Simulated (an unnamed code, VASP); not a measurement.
**Cross-check of Ga24NO35 between VASP and the unnamed code**

Aim: how closely do two programs agree when they are given the same cell, functional and k mesh? The structure shown is the end of the VASP relaxation below.

Method: plane waves, with VASP 6.6.1 beside it; single point at PBEsol, in the unnamed code.

## Step 1: The structure

The cell holds 60 atoms: 24 Ga, 1 N and 35 O. Cell: a = 7.594 Å, b = 22.783 Å, c = 12.349 Å, α = 50.9°, β = 50.9°, γ = 23.3°. It derives from Ga2O3. Nearest the centre at fractional (0.372, 0.124, 0.131): N25 at 0.07 Å, Ga21 at 1.80 Å, Ga24 at 1.80 Å, Ga1 at 1.93 Å, O31 at 2.95 Å, O42 at 2.96 Å, O39 at 2.96 Å, O51 at 2.99 Å. The cell carries charge −1.

## Step 2: VASP: relaxation, PBEsol

This run makes the geometry at which the two programs are then compared.

Lines of VASP's logs that name or quote its potential files are left out.

File INCAR:

```
SYSTEM = Ga24NO35
PREC = Normal
ENCUT = 400
EDIFF = 1E-05
NELM = 120
ISMEAR = 0
SIGMA = 0.05
LREAL = Auto
ALGO = Fast
GGA = PS
NELECT = 288
NBANDS = 192
LORBIT = 11
LWAVE = True
LCHARG = .FALSE.
KPAR = 4
NCORE = 2
IBRION = 2
NSW = 50
ISIF = 2
EDIFFG = -0.03
POTIM = 0.4
MAXMIX = 40
ISYM = 0
```

File POSCAR:

```
Ga24NO35
1.0
    4.7791884538      1.5354041826      5.6989087696
   14.3375653614     -4.6062125478     17.0967263088
   12.3492581470      0.0000000000      0.0128705692
Ga N O
24 1 35
Direct
    0.3505733300      0.1115066200      0.9992244300
    0.3416770500      0.4472256800      0.9990579400
    0.8416770500      0.2805590200      0.4990579400
    0.3416770500      0.7805590200      0.9990579400
    0.8416770500      0.6138923500      0.4990579400
    0.8416770500      0.9472256800      0.4990579400
    0.1583229500      0.0527743200      0.5009420600
    0.1583229500      0.3861076500      0.5009420600
    0.6583229500      0.2194409800      0.0009420600
    0.1583229500      0.7194409800      0.5009420600
    0.6583229500      0.5527743200      0.0009420600
    0.6583229500      0.8861076500      0.0009420600
    0.1015821200      0.0338607100      0.8067858500
    0.1015821200      0.3671940400      0.8067858500
    0.6015821200      0.2005273700      0.3067858500
    0.1015821200      0.7005273700      0.8067858500
    0.6015821200      0.5338607100      0.3067858500
    0.6015821200      0.8671940400      0.3067858500
    0.3984178800      0.1328059600      0.6932141500
    0.3984178800      0.4661392900      0.6932141500
    0.8984952800      0.2977217500      0.1953484000
    0.3984178800      0.7994726300      0.6932141500
    0.8984178800      0.6328059600      0.1932141500
    0.8984178800      0.9661392900      0.1932141500
    0.3801894400      0.1218304900      0.1286656700
    0.3721705500      0.4573901800      0.1311538800
    0.8721705500      0.2907235200      0.6311538800
    0.3721705500      0.7907235200      0.1311538800
    0.8721705500      0.6240568500      0.6311538800
    0.8721705500      0.9573901800      0.6311538800
    0.1300829400      0.0416905000      0.3711699900
    0.1278294500      0.3759431500      0.3688461200
    0.6243973000      0.2079175100      0.8714153100
    0.1278294500      0.7092764800      0.3688461200
    0.6278294500      0.5426098200      0.8688461200
    0.6278294500      0.8759431500      0.8688461200
    0.2199154700      0.0733051600      0.6068594000
    0.2199154700      0.4066384900      0.6068594000
    0.7199154700      0.2399718200      0.1068594000
    0.2199154700      0.7399718200      0.6068594000
    0.7199154700      0.5733051600      0.1068594000
    0.7421684200      0.8974618300      0.1104002100
    0.2800845300      0.0933615100      0.8931406000
    0.2800845300      0.4266948400      0.8931406000
    0.7800845300      0.2600281800      0.3931406000
    0.2800845300      0.7600281800      0.8931406000
    0.7800845300      0.5933615100      0.3931406000
    0.7794189500      0.9268193700      0.3967929900
    0.4440264000      0.1480088000      0.3880687000
    0.4440264000      0.4813421300      0.3880687000
    0.9354737900      0.3156700600      0.8922482800
    0.4440264000      0.8146754700      0.3880687000
    0.9440264000      0.6480088000      0.8880687000
    0.9440264000      0.9813421300      0.8880687000
    0.0559736000      0.0186578700      0.1119313000
    0.0757927200      0.3457509600      0.1131184300
    0.5559736000      0.1853245300      0.6119313000
    0.0559736000      0.6853245300      0.1119313000
    0.5559736000      0.5186578700      0.6119313000
    0.5559736000      0.8519912000      0.6119313000
```

File KPOINTS:

```
Automatic mesh
0
Gamma
4 2 1
0 0 0
```

PAW data sets: Ga, N and O (PBE family, release 64).

Launch:

```bash
$ mpirun -np 8 vasp_std
```

Numbers of over 12 decimals in the logs are rounded to 6 here.

The program printed:

```text
[banner, memory and clock lines left out]
running    8 mpi-ranks, on    1 nodes
[...]
|                                                                             |
|               ----> ADVICE to this user running VASP <----                  |
|                                                                             |
|     You enforced a specific xc type in the INCAR file but a different       |
|     [... a line on the potential file left out ...]
|     I HOPE YOU KNOW WHAT YOU ARE DOING!                                     |
|                                                                             |

 LDA part: xc-table for (Slater+PW92), standard interpolation
 POSCAR, INCAR and KPOINTS ok, starting setup
[...]
entering main loop
       N       E                     dE             d eps       ncg     rms          rms(c)
DAV:   1     0.143948764633E+04    0.14395E+04   -0.12669E+05  2320   0.114E+03
DAV:   2    -0.310099675152E+03   -0.17496E+04   -0.16937E+04  2736   0.281E+02
[...]
RMM:  18    -0.380348024558E+03    0.56096E-04   -0.30470E-05  1545   0.712E-03    0.725E-03
RMM:  19    -0.380348025091E+03   -0.53284E-06   -0.36242E-06  1195   0.321E-03
   1 F= -.38034803E+03 E0= -.38034263E+03  d E =-.380348E+03
[... from here on, the cycles between the ionic steps are left out ...]
  14 F= -.38080036E+03 E0= -.38080036E+03  d E =-.241439E-02
  15 F= -.38080048E+03 E0= -.38080048E+03  d E =-.253159E-02
  16 F= -.38080196E+03 E0= -.38080196E+03  d E =-.148302E-02
  17 F= -.38080198E+03 E0= -.38080198E+03  d E =-.150168E-02
  18 F= -.38080315E+03 E0= -.38080315E+03  d E =-.117157E-02
  19 F= -.38080317E+03 E0= -.38080317E+03  d E =-.119356E-02
  20 F= -.38080414E+03 E0= -.38080414E+03  d E =-.961526E-03
  21 F= -.38080417E+03 E0= -.38080417E+03  d E =-.992438E-03
  22 F= -.38080491E+03 E0= -.38080491E+03  d E =-.746114E-03
  23 F= -.38080493E+03 E0= -.38080493E+03  d E =-.762603E-03
  24 F= -.38080548E+03 E0= -.38080548E+03  d E =-.555813E-03
  25 F= -.38080549E+03 E0= -.38080549E+03  d E =-.565957E-03
  26 F= -.38080596E+03 E0= -.38080596E+03  d E =-.462803E-03
 trial-energy change:   -0.000463  1 .order   -0.000437   -0.000648   -0.000226
 step:   1.5431(harm=  1.5431)  dis= 0.00301  next Energy=  -380.805992 (dE=-0.498E-03)
 reached required accuracy - stopping structural energy minimisation
 writing wavefunctions
```

OUTCAR, selected parts (step 2):

```text
  Total      -11.0616173    -10.2349468    -12.5636208     -0.0185702     -0.1844332      0.5511781
  in kB      -27.3591382    -25.3145012    -31.0741033     -0.0459305     -0.4561659      1.3632508
  external PRESSURE =     -27.9159143 kB  Pullay stress =       0.0000000 kB

 POSITION                                       TOTAL-FORCE (eV/Angst)
 -----------------------------------------------------------------------------------
     15.62242      0.00463      3.92779        -0.001729     -0.000782      0.000049
     20.37604     -1.52945      9.59559        -0.003000     -0.001565     -0.006072
     14.22092      0.00082      9.60359         0.004490      0.018077      0.006858
     25.15913     -3.06698     15.30056        -0.000951      0.002250     -0.005870
     19.01206     -1.53091     15.29684        -0.003569     -0.006176      0.005291
     23.77549     -3.06652     21.01474         0.008881     -0.011340     -0.006262
      7.69778      0.00223      1.84501         0.010940     -0.001821      0.004016
     12.49279     -1.52874      7.52238        -0.001448      0.000417      0.005148
      6.31343      0.00079      7.45455         0.011169     -0.008329     -0.001044
     17.26716     -3.07634     13.23128         0.009610      0.006545      0.006251
     11.08627     -1.52966     13.19187        -0.000299     -0.006545     -0.002586
     15.86910     -3.06855     18.89177        -0.004822      0.003611     -0.004272
     10.92759      0.00556      1.14579        -0.013341      0.011414      0.003238
     15.72106     -1.52655      6.83724        -0.005578     -0.003698      0.010873
[...]
-----------------------------------------------------------------------------------
    total drift:                               -0.059263      0.021134      0.017584

  FREE ENERGIE OF THE ION-ELECTRON SYSTEM (eV)
  ---------------------------------------------------
  free  energy   TOTEN  =      -380.8059574266 eV

  energy  without entropy=     -380.8059574266  energy(sigma->0) =     -380.80595743

 reached required accuracy - stopping structural energy minimisation

[... 2 further parts left out ...]
```

The cell is charged against a uniform background. The gap is read on the k-mesh alone, so it is an upper bound where the band edges lie off the mesh. The PAW data sets were made with PBE, which is usual practice but a small mismatch for other functionals. The data set Ga keeps the semicore shell frozen, which is cheaper and a little less accurate.

(Part 1 of 2 ends here.)

[Lines on the potential files, build, host, timing and source positions are cut from VASP's logs without a mark.]

[Logs are printed without paths, hosts, clocks, repeated set-up lines and the standing remarks that a program may print on its own settings, such as how far it seeks lower states.]

[Hosts, paths, dates, database ids (printed as entryN), source tags and the programs' standing remarks are cut or masked in the printed files.]
